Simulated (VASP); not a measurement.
# ZnNi (P4/mmm) in VASP: notebook

Runs on ZnNi. Level: PBEsol. Tasks: single point.

All numbers are computed with VASP 6.6.1; they aren't measurements. Logs are shortened: lines on timing, memory, paths and dates and some standing lists are left out, and cuts for length are marked.

### Step 1. The cell of the first run

The structure is tetragonal, space group P4/mmm (No. 123). Conventional cell: a = 2.754 Å, b = 2.754 Å, c = 3.214 Å, α = 90.00°, β = 90.00°, γ = 90.00°. Within 3.3 Å of Zn (site symmetry 4/mmm) lie 8 Ni at 2.52 Å and 6 Zn at 2.75 to 3.21 Å. Ni (site symmetry 4/mmm) has 8 Zn at 2.52 Å and 6 Ni at 2.75 to 3.21 Å within 3.3 Å.

### Step 2. Single point, PBEsol

Contents of INCAR:

```
ALGO = Fast
EDIFF = 1E-6
ENCUT = 520
GGA = PS
ISIF = 2
ISMEAR = 0
LASPH = T
LCHARG = F
LREAL = F
LWAVE = F
NBANDS = 18
NELM = 80
PREC = Accurate
SIGMA = 0.1
```

Contents of KPOINTS:

```
k-points
0
Gamma
  16 16 14
```

Contents of POSCAR:

```
ZnNi
1.0
    2.7541809127      0.0000000000      0.0000000000
    0.0000000000      2.7541809127      0.0000000000
    0.0000000000      0.0000000000      3.2140000000
Zn Ni
1 1
Direct
    0.5000000000      0.5000000000      0.5000000000
    0.0000000000      0.0000000000      0.0000000000
```

Potentials or basis: VASP PAW PBE potentials, release 64 (Zn, Ni).

On the command line:

```sh
> cat potpaw_PBE.64/Zn/POTCAR potpaw_PBE.64/Ni/POTCAR > POTCAR
> mpirun -np 1 vasp_std > vasp.out
```

OUTCAR:

```text
EDIFF = 1E-6
   ENCUT = 520
   GGA = PS
   ISIF = 2
   ISMEAR = 0
   LASPH = T
   LREAL = F
   NELM = 80
   PREC = Accurate

 ion  position               nearest neighbor table
   1  0.500  0.500  0.500-   2 2.52   2 2.52   2 2.52   2 2.52   2 2.52   2 2.52   2 2.52   2 2.52

   2  0.000  0.000  0.000-   1 2.52   1 2.52   1 2.52   1 2.52   1 2.52   1 2.52   1 2.52   1 2.52

  LATTYP: Found a simple tetragonal cell.
 ALAT       =     2.7541809127
 C/A-ratio  =     1.1669531167

  Lattice vectors:

 A1 = (   2.7541809127,   0.0000000000,   0.0000000000)
 A2 = (   0.0000000000,   2.7541809127,   0.0000000000)
 A3 = (   0.0000000000,   0.0000000000,   3.2140000000)

Analysis of symmetry for initial positions (statically):
=====================================================================
 Subroutine PRICEL returns:
 Original cell was already a primitive cell.

 Routine SETGRP: Setting up the symmetry group for a
 simple tetragonal supercell.

 Subroutine GETGRP returns: Found 16 space group operations
 (whereof 16 operations were pure point group operations)
 out of a pool of 16 trial point group operations.

The static configuration has the point symmetry D_4h.

Analysis of symmetry for dynamics (positions and initial velocities):
=====================================================================
 Subroutine PRICEL returns:
 Original cell was already a primitive cell.

 Routine SETGRP: Setting up the symmetry group for a
 simple tetragonal supercell.

 Subroutine GETGRP returns: Found 16 space group operations
 (whereof 16 operations were pure point group operations)
 out of a pool of 16 trial point group operations.

The dynamic configuration has the point symmetry D_4h.

 Subroutine INISYM returns: Found 16 space group operations
 (whereof 16 operations are pure point group operations),
 and found     1 'primitive' translations

----------------------------------------------------------------------------------------

                                     Primitive cell

  volume of cell :      24.3798

  direct lattice vectors                    reciprocal lattice vectors
     2.754180913  0.000000000  0.000000000     0.363084355  0.000000000  0.000000000
[... 81 lines left out ...]
   LNONCOLLINEAR =      F non collinear calculations
   LSORBIT =      F    spin-orbit coupling
   LASPH  =      T    aspherical Exc in radial PAW
   ENCUT  =  520.0 eV  38.22 Ry    6.18 a.u.   5.12  5.12  5.98*2*pi/ulx,y,z
   NELM   =     80;   NELMIN=  2; NELMDL= -5     # of ELM steps
   EDIFF  = 0.1E-05   stopping-criterion for ELM
   LREAL  =      F    real-space projection
   EDIFFG = 0.1E-04   stopping-criterion for IOM
   NSW    =      0    number of steps for IOM
   IBRION =     -1    ionic relax: 0-MD 1-quasi-New 2-CG
   NFREE  =      0    steps in history (QN), initial steepest desc. (CG)
   ISIF   =      2    stress and relaxation
   ISYM   =      2    0-nonsym 1-usesym 2-fastsym
   POTIM  = 0.5000    time-step for ionic-motion
   TEBEG  =    0.0;   TEEND  =   0.0 temperature during run
   PSTRESS=    0.0 pullay stress
   NELECT =      22.0000    total number of electrons
   NUPDOWN=      -1.0000    fix difference up-down
   EMIN   =  10.00;   EMAX   =-10.00  energy-range for DOS
   EFERMI =   0.00;   METHOD = LEGACY
   ISMEAR =     0;   SIGMA  =   0.10  broadening in eV -4-tet -1-fermi 0-gaus
   EFERMI_NEDOS =   21; number of points for ismear=-14 and -15
   IALGO  =     68    algorithm
   IMIX   =      4    mixing-type and parameters
     AMIX     =   0.40;   BMIX     =  1.00
     AMIX_MAG =   1.60;   BMIX_MAG =  1.00
  volume/ion in A,a.u.               =      12.19        82.26
  Fermi-wavevector in a.u.,A,eV,Ry     =   1.581996  2.989539 34.051467  2.502712
  Thomas-Fermi vector in A             =   2.681987
   LORBIT       =      0    0 simple, 1 ext, 2 COOP (PROOUT), +10 PAW based schemes
   GGA     = PS    functional components
   LHFCALC =     F    Hartree Fock is set to
   AEXX    =    0.0000 exact exchange contribution
   IVDW    =     0    specifies the selected vdW correction
   LEPSILON=     F    determine dielectric tensor
   LRPA    =     F    only Hartree local field effects (RPA)
 non-spin polarized calculation
 RMM-DIIS sequential band-by-band and
 Gauss-broadening in eV      SIGMA  =   0.10
  energy-cutoff  :      520.00
  volume of cell :       24.38
 maximum number of plane-waves:       672
   NGX = 11   NGY = 11   NGZ = 11

 number of electron      21.9999996 magnetization

 Free energy of the ion-electron system (eV)
  ---------------------------------------------------
  ext. energy  EPLUGINS =         0.00000000
  ---------------------------------------------------
  free energy    TOTEN  =        -8.23375754 eV

  energy without entropy =       -8.23058420  energy(sigma->0) =       -8.23217087

 E-fermi :   5.7893     XC(G=0): -12.8284

 val. band max:        5.7763587909   @ k =   0.3125   0.3125   0.4286
 cond. band min:       5.7932447672   @ k =   0.3750   0.2500   0.4286
 fundamental gap:      0.0168859763
 Fermi energy:         5.7893217521

 k-point     1 :       0.0000    0.0000    0.0000
  band No.  band energies     occupation
      1      -4.2121      2.00000
      2      -1.7868      2.00000
      3      -1.7007      2.00000
      4      -0.9724      2.00000
      5      -0.9724      2.00000
      6      -0.8183      2.00000
[... 481 lines left out ...]
      5      -0.9562      2.00000
      6       1.0488      2.00000
[... 10 lines left out ...]
     17      18.5716      0.00000
     18      19.4582      0.00000

 [... further k-points ...]

------------------------ aborting loop because EDIFF is reached ----------------------------------------

  FORCE on cell =-STRESS in cart. coord.  units (eV):
  Direction    XX          YY          ZZ          XY          YZ          ZX
  --------------------------------------------------------------------------------------
  -------------------------------------------------------------------------------------
  Total       -1.3394784     -1.3394784     -1.1479328      0.0000000      0.0000000      0.0000000
  in kB      -88.0269174    -88.0269174    -75.4390579      0.0000000      0.0000000      0.0000000
  external PRESSURE =     -83.8309642 kB  Pullay stress =       0.0000000 kB

 VOLUME and BASIS-vectors are now :
 -----------------------------------------------------------------------------
  energy-cutoff  :      520.00
  volume of cell :       24.38
      direct lattice vectors                 reciprocal lattice vectors
     2.754180913  0.000000000  0.000000000     0.363084355  0.000000000  0.000000000
     0.000000000  2.754180913  0.000000000     0.000000000  0.363084355  0.000000000
     0.000000000  0.000000000  3.214000000     0.000000000  0.000000000  0.311138768

 POSITION                                       TOTAL-FORCE (eV/Angst)
 -----------------------------------------------------------------------------------
      1.37709      1.37709      1.60700         0.000000      0.000000      0.000000
      0.00000      0.00000      0.00000         0.000000      0.000000      0.000000
 -----------------------------------------------------------------------------------
    total drift:                               -0.000000      0.000000      0.000000

  FREE ENERGIE OF THE ION-ELECTRON SYSTEM (eV)
  ---------------------------------------------------
  free  energy   TOTEN  =        -8.2337575436 eV

  energy  without entropy=       -8.2305842016  energy(sigma->0) =       -8.23217087
```

Run time: 64 s. Hardware: 1 thread of Intel Xeon Platinum 8488C (Sapphire Rapids), shared host; peak memory 0.24 GiB.

Results:

- Free energy: -8.2338 eV
- Pressure: -8.4 GPa
- Band gap on the k mesh: zero (bands 11 and 12 overlap by 5.66 eV)

Caveat: the cell stands under tension; the PAW data sets were made with another functional, which shifts forces and pressure a little.

### Step 3. Single point, PBEsol, collinear spin, ferromagnetic start

Contents of INCAR:

```
SYSTEM = ZnNi
PREC = Accurate ; ENCUT = 520
EDIFF = 1E-7 ; ISMEAR = 0
SIGMA = 0.1 ; LREAL = .False.
LASPH = .True. ; NELM = 150
ALGO = Fast ; ISIF = 2
LWAVE = .False. ; LCHARG = .False.
ISPIN = 2 ; MAGMOM = 0 3.5
LORBIT = 11 ; LMAXMIX = 4
GGA = PS ; NBANDS = 22
```

Contents of KPOINTS:

```
regular mesh
0
Gamma
  16 16 14
  0 0 0
```

POSCAR is that of step 2.

Potentials or basis: VASP PAW PBE potentials, release 64 (Zn, Ni).

On the command line:

```sh
> cat potpaw_PBE.64/Zn/POTCAR potpaw_PBE.64/Ni/POTCAR > POTCAR
> mpirun -np 1 vasp_std > vasp.out
```

It took 2.9 min on 1 thread of Intel Xeon Platinum 8488C (Sapphire Rapids), shared host; peak memory 0.38 GiB.

It converged, with:

```
Free energy                                           : -8.2338 eV
Pressure                                              : -8.5 GPa
Band gap on the k mesh                                : zero (filled and empty bands overlap)
Net moment                                            : 0.00 μB per cell
Valence electrons inside the program's atomic spheres : Zn 10.90; Ni 9.26
```

Stress tensor (GPa, compression positive):
```
-8.90  0.00  0.00
 0.00 -8.90  0.00
 0.00  0.00 -7.64
```

Levels at points of the mesh, in eV from the Fermi level:
Spin up:
```csv
k point,band 8,band 9,band 10,band 11,band 12,band 13,band 14,band 15
"(0.00, 0.00, 0.00)",-2.09,-0.90,-0.90,-0.70,3.82,9.13,9.13,9.71
"(0.50, 0.00, 0.00)",-2.16,-2.11,-1.40,-0.97,0.27,10.66,11.01,12.01
"(0.50, 0.50, 0.00)",-1.30,-1.30,-0.55,-0.55,-0.35,4.31,4.88,12.63
"(0.00, 0.00, 0.50)",-2.39,-1.37,-1.37,-0.83,-0.75,13.66,13.66,14.88
"(0.50, 0.00, 0.50)",-1.82,-1.38,-1.10,-0.96,-0.70,2.96,3.40,16.49
"(0.50, 0.50, 0.50)",-3.02,-0.74,-0.34,4.87,5.30,5.30,5.44,5.44
```
Spin down:
| k point | band 8 | band 9 | band 10 | band 11 | band 12 | band 13 | band 14 | band 15 |
| --- | --- | --- | --- | --- | --- | --- | --- | --- |
| (0.00, 0.00, 0.00) | -2.09 | -0.90 | -0.90 | -0.70 | 3.82 | 9.13 | 9.13 | 9.71 |
| (0.50, 0.00, 0.00) | -2.16 | -2.11 | -1.40 | -0.97 | 0.26 | 10.66 | 11.01 | 12.01 |
| (0.50, 0.50, 0.00) | -1.30 | -1.30 | -0.55 | -0.55 | -0.35 | 4.31 | 4.88 | 12.63 |
| (0.00, 0.00, 0.50) | -2.39 | -1.37 | -1.37 | -0.83 | -0.75 | 13.66 | 13.66 | 14.88 |
| (0.50, 0.00, 0.50) | -1.82 | -1.38 | -1.10 | -0.96 | -0.70 | 2.96 | 3.40 | 16.49 |
| (0.50, 0.50, 0.50) | -3.02 | -0.74 | -0.34 | 4.87 | 5.30 | 5.30 | 5.44 | 5.44 |

Caveat: the cell stands under tension; the moments typed at the start vanished in this run; the PAW data sets were made with another functional, which shifts forces and pressure a little.
